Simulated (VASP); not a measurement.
# Li (P6_3/mmc) in VASP: further runs

The runs below take Li through single point, relaxation of cell and atoms, with PBEsol.

Everything below comes from runs of VASP 6.6.1. Logs are shortened: lines on timing, memory, paths and dates and some standing lists are left out, and cuts for length are marked.

## (1) The cell of the first run

It takes space group P6_3/mmc (No. 194, hexagonal). Conventional cell: a = 3.056 Å, b = 3.056 Å, c = 5.004 Å, α = 90.00°, β = 90.00°, γ = 120.00°. Within 4.0 Å of Li (site symmetry -6m2) lie 12 Li at 3.06 Å.

## (2) Single point, PBEsol

File INCAR:

```
SYSTEM = Li
PREC     = Accurate       ! precision mode
ENCUT    = 520            ! plane-wave cutoff, eV
EDIFF    = 1E-7           ! SCF threshold, eV
ISMEAR   = 0              ! smearing method
SIGMA    = 0.1            ! smearing width, eV
LREAL    = .False.        ! projectors in reciprocal space
LASPH    = .True.         ! aspherical terms in the spheres
NELM     = 100            ! most SCF steps
ALGO     = Normal         ! electronic algorithm
ISIF     = 2              ! what is computed and relaxed
LWAVE    = .False.        ! write WAVECAR
LCHARG   = .False.        ! write CHGCAR
GGA      = PS             ! functional
NBANDS   = 10             ! bands
```

File KPOINTS:

```
Automatic mesh
0
Gamma
  12 12 6
  0 0 0
```

File POSCAR:

```
Li
1.0
    3.0564909519      0.0000000000      0.0000000000
   -1.5282454760      2.6469988108      0.0000000000
    0.0000000000      0.0000000000      5.0036173387
Li
2
Direct
    0.3333333333      0.6666666667      0.2500000000
    0.6666666667      0.3333333333      0.7500000000
```

Potentials or basis: VASP PAW PBE potentials, release 64 (Li_sv).

Command:

```
$ cat potpaw_PBE.64/Li_sv/POTCAR > POTCAR
$ mpirun -np 1 vasp_std > vasp.out
```

OUTCAR:

```text
SYSTEM = Li
   PREC = Accurate
   ENCUT = 520
   EDIFF = 1E-7
   ISMEAR = 0
   LREAL = .False.
   LASPH = .True.
   NELM = 100
   ISIF = 2
   GGA = PS

 ion  position               nearest neighbor table
   1  0.333  0.667  0.250-
   2  0.667  0.333  0.750-

  LATTYP: Found a hexagonal cell.
 ALAT       =     3.0564909519
 C/A-ratio  =     1.6370463441

  Lattice vectors:

 A1 = (   3.0564909519,   0.0000000000,   0.0000000000)
 A2 = (  -1.5282454760,   2.6469988108,   0.0000000000)
 A3 = (   0.0000000000,   0.0000000000,   5.0036173387)

Analysis of symmetry for initial positions (statically):
=====================================================================
 Subroutine PRICEL returns:
 Original cell was already a primitive cell.

 Routine SETGRP: Setting up the symmetry group for a
 hexagonal supercell.

 Subroutine GETGRP returns: Found 24 space group operations
 (whereof 12 operations were pure point group operations)
 out of a pool of 24 trial point group operations.

The static configuration has the point symmetry D_3d.
 The point group associated with its full space group is D_6h.

Analysis of symmetry for dynamics (positions and initial velocities):
=====================================================================
 Subroutine PRICEL returns:
 Original cell was already a primitive cell.

 Routine SETGRP: Setting up the symmetry group for a
 hexagonal supercell.

 Subroutine GETGRP returns: Found 24 space group operations
 (whereof 12 operations were pure point group operations)
 out of a pool of 24 trial point group operations.

The dynamic configuration has the point symmetry D_3d.
 The point group associated with its full space group is D_6h.

 Subroutine INISYM returns: Found 24 space group operations
 (whereof 12 operations are pure point group operations),
 and found     1 'primitive' translations

----------------------------------------------------------------------------------------

                                     Primitive cell

  volume of cell :      40.4819

  direct lattice vectors                    reciprocal lattice vectors
     3.056490952  0.000000000  0.000000000     0.327172570  0.188893171  0.000000000
    -1.528245476  2.646998811  0.000000000     0.000000000  0.377786343  0.000000000
     0.000000000  0.000000000  5.003617339     0.000000000  0.000000000  0.199855411

  length of vectors
     3.056490952  3.056490952  5.003617339     0.377786343  0.377786343  0.199855411

  position of ions in fractional coordinates (direct lattice)
     0.333333333  0.666666667  0.250000000
     0.666666667  0.333333333  0.750000000

  ion indices of the primitive-cell ions
   primitive index   ion index
                 1           1
                 2           2

----------------------------------------------------------------------------------------

 KPOINTS: Automatic mesh

Automatic generation of k-mesh.
 Grid dimensions read from file:
 generate k-points for:   12   12    6

 Generating k-lattice:

  Cartesian coordinates                     Fractional coordinates (reciprocal lattice)
     0.027264381  0.015741098  0.000000000     0.083333333 -0.000000000  0.000000000
     0.000000000  0.031482195  0.000000000     0.000000000  0.083333333  0.000000000
     0.000000000  0.000000000  0.033309235     0.000000000  0.000000000  0.166666667

  Length of vectors
     0.031482195  0.031482195  0.033309235

  Shift w.r.t. Gamma in fractional coordinates (k-lattice)
     0.000000000  0.000000000  0.000000000

 Subroutine IBZKPT returns following result:
 ===========================================

 Found     76 irreducible k-points:

 Following reciprocal coordinates:
            Coordinates               Weight
  0.000000  0.000000  0.000000      1.000000
  0.083333  0.000000  0.000000      6.000000
  0.166667  0.000000  0.000000      6.000000
  0.250000 -0.000000  0.000000      6.000000
  0.333333  0.000000  0.000000      6.000000
  0.416667 -0.000000  0.000000      6.000000
[... 16 lines left out ...]
  0.250000 -0.000000  0.166667     12.000000
  0.333333  0.000000  0.166667     12.000000
 [... further k-points ...]
   k-points           NKPTS =     76   k-points in BZ     NKDIM =     76   number of bands    NBANDS=     10
   number of dos      NEDOS =    301   number of ions     NIONS =      2
   total plane-waves  NPLWV =  23040
   dimension x,y,z NGX =    24 NGY =   24 NGZ =   40
   dimension x,y,z NGXF=    48 NGYF=   48 NGZF=   80
   ions per type =               2
   NGX,Y,Z   is equivalent  to a cutoff of  13.05, 13.05, 13.29 a.u.
   NGXF,Y,Z  is equivalent  to a cutoff of  26.11, 26.11, 26.58 a.u.
 SYSTEM =  Li
   PREC   = accura    normal or accurate (medium, high low for compatibility)
   ISTART =      0    job   : 0-new  1-cont  2-samecut
   ICHARG =      2    charge: 1-file 2-atom 10-const
   ISPIN  =      1    spin polarized calculation?
   LNONCOLLINEAR =      F non collinear calculations
   LSORBIT =      F    spin-orbit coupling
   LASPH  =      T    aspherical Exc in radial PAW
   ENCUT  =  520.0 eV  38.22 Ry    6.18 a.u.   5.68  5.68  9.30*2*pi/ulx,y,z
   NELM   =    100;   NELMIN=  2; NELMDL= -5     # of ELM steps
   EDIFF  = 0.1E-06   stopping-criterion for ELM
   LREAL  =      F    real-space projection
   EDIFFG = 0.1E-05   stopping-criterion for IOM
   NSW    =      0    number of steps for IOM
   IBRION =     -1    ionic relax: 0-MD 1-quasi-New 2-CG
   NFREE  =      0    steps in history (QN), initial steepest desc. (CG)
   ISIF   =      2    stress and relaxation
   ISYM   =      2    0-nonsym 1-usesym 2-fastsym
   POTIM  = 0.5000    time-step for ionic-motion
   TEBEG  =    0.0;   TEEND  =   0.0 temperature during run
   PSTRESS=    0.0 pullay stress
   NELECT =       6.0000    total number of electrons
   NUPDOWN=      -1.0000    fix difference up-down
   EMIN   =  10.00;   EMAX   =-10.00  energy-range for DOS
   EFERMI =   0.00;   METHOD = LEGACY
   ISMEAR =     0;   SIGMA  =   0.10  broadening in eV -4-tet -1-fermi 0-gaus
   EFERMI_NEDOS =   21; number of points for ismear=-14 and -15
   IALGO  =     38    algorithm
   IMIX   =      4    mixing-type and parameters
     AMIX     =   0.40;   BMIX     =  1.00
     AMIX_MAG =   1.60;   BMIX_MAG =  1.00
  volume/ion in A,a.u.               =      20.24       136.59
  Fermi-wavevector in a.u.,A,eV,Ry     =   0.866373  1.637208 10.212564  0.750602
  Thomas-Fermi vector in A             =   1.984753
   LORBIT       =      0    0 simple, 1 ext, 2 COOP (PROOUT), +10 PAW based schemes
   GGA     = PS    functional components
   LHFCALC =     F    Hartree Fock is set to
   AEXX    =    0.0000 exact exchange contribution
   IVDW    =     0    specifies the selected vdW correction
   LEPSILON=     F    determine dielectric tensor
   LRPA    =     F    only Hartree local field effects (RPA)
 non-spin polarized calculation
 Gauss-broadening in eV      SIGMA  =   0.10
  energy-cutoff  :      520.00
  volume of cell :       40.48
 maximum number of plane-waves:      1105
 NGX is ok and might be reduce to    24
   NGX = 11   NGY = 11   NGZ = 19

 number of electron       6.0000000 magnetization

 Free energy of the ion-electron system (eV)
  ---------------------------------------------------
  ext. energy  EPLUGINS =         0.00000000
  ---------------------------------------------------
  free energy    TOTEN  =        -3.93759715 eV

  energy without entropy =       -3.93186615  energy(sigma->0) =       -3.93473165

 E-fermi :   0.5659     XC(G=0):  -7.0211

 val. band max:        0.5537922497   @ k =   0.2500   0.2500   0.3333
 cond. band min:       0.5992430536   @ k =   0.0000   0.0000   0.0000
 fundamental gap:      0.0454508039
 Fermi energy:         0.5658518269

 k-point     1 :       0.0000    0.0000    0.0000
  band No.  band energies     occupation
      1     -45.2783      2.00000
      2     -45.2593      2.00000
      3      -2.9263      2.00000
      4       0.5992      0.63677
      5       3.5481      0.00000
      6      13.1419      0.00000
      7      13.1419      0.00000
      8      14.5362      0.00000
      9      14.5362      0.00000
     10      15.0978      0.00000

 k-point     2 :       0.0833    0.0000    0.0000
  band No.  band energies     occupation
      1     -45.2771      2.00000
      2     -45.2588      2.00000
      3      -2.8158      2.00000
      4       0.7455      0.01109
      5       3.5898      0.00000
      6      11.9863      0.00000
      7      12.3743      0.00000
      8      14.5068      0.00000
      9      14.9711      0.00000
     10      14.9738      0.00000

 k-point     3 :       0.1667    0.0000    0.0000
  band No.  band energies     occupation
      1     -45.2740      2.00000
      2     -45.2572      2.00000
      3      -2.4838      2.00000
      4       1.1836      0.00000
      5       3.6986      0.00000
      6       9.8993      0.00000
      7      11.2767      0.00000
      8      14.1620      0.00000
      9      14.2362      0.00000
     10      14.7265      0.00000

 k-point     4 :       0.2500   -0.0000    0.0000
  band No.  band energies     occupation
      1     -45.2695      2.00000
      2     -45.2553      2.00000
      3      -1.9308      2.00000
      4       1.9116      0.00000
      5       3.7825      0.00000
      6       7.9537      0.00000
      7      10.3459      0.00000
      8      12.1893      0.00000
      9      12.3973      0.00000
     10      14.3153      0.00000
[... 222 lines left out ...]
 k-point    22 :       0.1667    0.0000    0.1667
  band No.  band energies     occupation
      1     -45.2728      2.00000
      2     -45.2583      2.00000
      3      -2.3593      2.00000
      4       0.5147      1.53046
      5       4.6565      0.00000
      6      10.0085      0.00000
      7      11.4252      0.00000
      8      13.1968      0.00000
      9      13.6226      0.00000
     10      14.4196      0.00000

 k-point    23 :       0.2500   -0.0000    0.1667
  band No.  band energies     occupation
      1     -45.2685      2.00000
      2     -45.2563      2.00000
      3      -1.8058      2.00000
      4       1.1346      0.00000
      5       4.8091      0.00000
      6       8.0841      0.00000
      7      10.4986      0.00000
      8      10.9856      0.00000
      9      13.2939      0.00000
     10      13.7332      0.00000

 k-point    24 :       0.3333    0.0000    0.1667
  band No.  band energies     occupation
      1     -45.2639      2.00000
      2     -45.2544      2.00000
      3      -1.0379      2.00000
      4       1.8989      0.00000
      5       4.5428      0.00000
      6       7.0123      0.00000
      7       8.9749      0.00000
      8       9.8148      0.00000
      9      11.7972      0.00000
     10      13.1419      0.00000

 [... further k-points ...]
[... 5 lines left out ...]
  --------------------------------------------------------------------------------------
  -------------------------------------------------------------------------------------
  Total       -0.0246506     -0.0246506     -0.0243702      0.0000000      0.0000000     -0.0000000
  in kB       -0.9756121     -0.9756121     -0.9645158      0.0000000      0.0000000     -0.0000000
  external PRESSURE =      -0.9719133 kB  Pullay stress =       0.0000000 kB

 VOLUME and BASIS-vectors are now :
 -----------------------------------------------------------------------------
  energy-cutoff  :      520.00
  volume of cell :       40.48
      direct lattice vectors                 reciprocal lattice vectors
     3.056490952  0.000000000  0.000000000     0.327172570  0.188893171  0.000000000
    -1.528245476  2.646998811  0.000000000     0.000000000  0.377786343  0.000000000
     0.000000000  0.000000000  5.003617339     0.000000000  0.000000000  0.199855411

 POSITION                                       TOTAL-FORCE (eV/Angst)
 -----------------------------------------------------------------------------------
     -0.00000      1.76467      1.25090        -0.000000      0.000000      0.000000
      1.52825      0.88233      3.75271         0.000000     -0.000000      0.000000
 -----------------------------------------------------------------------------------
    total drift:                               -0.000000      0.000000      0.000000

  FREE ENERGIE OF THE ION-ELECTRON SYSTEM (eV)
  ---------------------------------------------------
  free  energy   TOTEN  =        -3.9375971462 eV

  energy  without entropy=       -3.9318661454  energy(sigma->0) =       -3.93473165
```

Wall time 9.3 s (1 thread of Intel Xeon 6975P-C (Granite Rapids), shared host); peak memory 0.16 GiB.

Results:

| Item | Value |
| --- | --- |
| Free energy | -3.9376 eV |
| Band gap on the k mesh | zero (bands 3 and 4 overlap by 4.62 eV) |

Caveat: the cutoff is under 1.25 times the usual one of these potentials, so pressure, stress and relaxed cells hold a basis-set (Pulay) error; the PAW data sets were made with another functional, which shifts forces and pressure a little.

## (3) Relaxation of cell and atoms, PBEsol

This run uses another cell than the first one, of 21.34 Å³/atom.

File INCAR:

```
  ALGO = Normal
  EDIFF = 1E-6
  EDIFFG = -0.005
  ENCUT = 600
  GGA = PS
  IBRION = 2
  ISIF = 3
  ISMEAR = 0
  LASPH = True
  LCHARG = False
  LREAL = False
  LWAVE = False
  NELM = 80
  NSW = 100
  PREC = Accurate
  SIGMA = 0.1
```

File KPOINTS:

```
k-points
0
Gamma
  12 12 6
```

File POSCAR:

```
Li
1.0
    3.1110000000      0.0000000000      0.0000000000
   -1.5555000000      2.6942050312      0.0000000000
    0.0000000000      0.0000000000      5.0930000000
Li
2
Direct
    0.3333333333      0.6666666667      0.2500000000
    0.6666666667      0.3333333333      0.7500000000
```

Potentials or basis: VASP PAW PBE potentials, release 64 (Li_sv).

Command:

```
$ cat potpaw_PBE.64/Li_sv/POTCAR > POTCAR
$ mpirun -np 1 vasp_std > vasp.out
```

It took 32 s on 1 thread of Intel Xeon 6975P-C (Granite Rapids), shared host; peak memory 0.17 GiB.

It converged, with:

```yaml
Free_energy: -3.9413 eV
Relaxed_volume: 19.98 Å³/atom
Relaxed_cell: a = 3.043 Å, b = 3.043 Å, c = 4.982 Å, α = 90.00°, β = 90.00°, γ = 120.00°
Space_group_after_relaxing_to_0.1_Å: P6_3/mmc (No. 194)
Energy_gained_by_relaxing: 3.5 meV/atom
Ionic_steps: 4
Pressure_after_relaxing: 0.0 GPa
Band_gap_on_the_k_mesh: zero (bands 3 and 4 overlap by 4.65 eV)
```

Step by step:
| step | energy change (eV) | largest force (eV/Å) | pressure (GPa) | volume (Å³) |
| --- | --- | --- | --- | --- |
| 1 | 0.0000 | 0.0000 | -0.79 | 42.69 |
| 2 | -0.0029 | 0.0000 | -0.62 | 42.04 |
| 3 | -0.0070 | 0.0000 | -0.06 | 40.14 |
| 4 | -0.0070 | 0.0000 | 0.01 | 39.95 |

Final structure:
```yaml
crystal:
  lattice:
    - [3.04308, 0.00000, 0.00000]
    - [-1.52154, 2.63539, 0.00000]
    - [0.00000, 0.00000, 4.98158]
  atoms:
    - { symbol: Li, position: [0.33333, 0.66667, 0.25000] }
    - { symbol: Li, position: [0.66667, 0.33333, 0.75000] }
```

Levels at points of the mesh, in eV from the Fermi level:
| k point | band 1 | band 2 | band 3 | band 4 | band 5 | band 6 | band 7 |
| --- | --- | --- | --- | --- | --- | --- | --- |
| (0.00, 0.00, 0.00) | -45.82 | -45.80 | -3.51 | 0.03 | 3.02 | 12.69 | 12.69 |
| (0.50, 0.00, 0.00) | -45.80 | -45.79 | -0.02 | 1.13 | 4.79 | 5.94 | 6.38 |
| (0.00, 0.00, 0.50) | -45.81 | -45.81 | -2.40 | -2.40 | 8.09 | 8.09 | 13.61 |
| (0.50, 0.00, 0.50) | -45.79 | -45.79 | 0.75 | 0.75 | 3.62 | 3.62 | 10.00 |

Caveat: the cutoff is under 1.25 times the usual one of these potentials, so pressure, stress and relaxed cells hold a basis-set (Pulay) error; the PAW data sets were made with another functional, which shifts forces and pressure a little.
